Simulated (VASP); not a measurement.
ScPt, 2 atoms in the cell. Symmetry: P4mm, No. 99, tetragonal system. Conventional cell: a = 3.270 Å, b = 3.270 Å, c = 3.270 Å, α = 90.00°, β = 90.00°, γ = 90.00°. Sc (site symmetry 4mm) has 8 Pt at 2.72 to 2.95 Å as nearest neighbours. Pt (site symmetry 4mm) is surrounded by 8 Sc at 2.72 to 2.95 Å.  The cell isn't the ideal one: atom 1 (Sc) moved by [0.0, 0.0, 0.2] A.

- Program: VASP 6.6.1
- Task: single point
- Functional: PBE
- Potentials or basis: VASP PAW PBE potentials, release 64 (Sc_sv, Pt)
- Cutoff: 520 eV
- k mesh: 11 × 11 × 11
- Occupations: fermi-dirac, width 0.08 eV
- Spin: no spin polarisation
- Dipole correction: no
- Further INCAR settings: ALGO = Normal; EDIFF = 1e-07; NBANDS = 18

Potentials or basis: VASP PAW PBE potentials, release 64 (Sc_sv, Pt).

Command:

```bash
$ cat potpaw_PBE.64/Sc_sv/POTCAR potpaw_PBE.64/Pt/POTCAR > POTCAR
$ mpirun -np 1 vasp_std > vasp.out
```

Hardware: 1 thread of AMD EPYC 9R45 (Zen 5) (shared host).

**Question.** How long does it take, and how much memory?

**Answer.** It took 33 s on 1 thread of AMD EPYC 9R45 (Zen 5), with other jobs on the host, peak memory 0.17 GiB. Counts: scf iterations 15, k points 126.
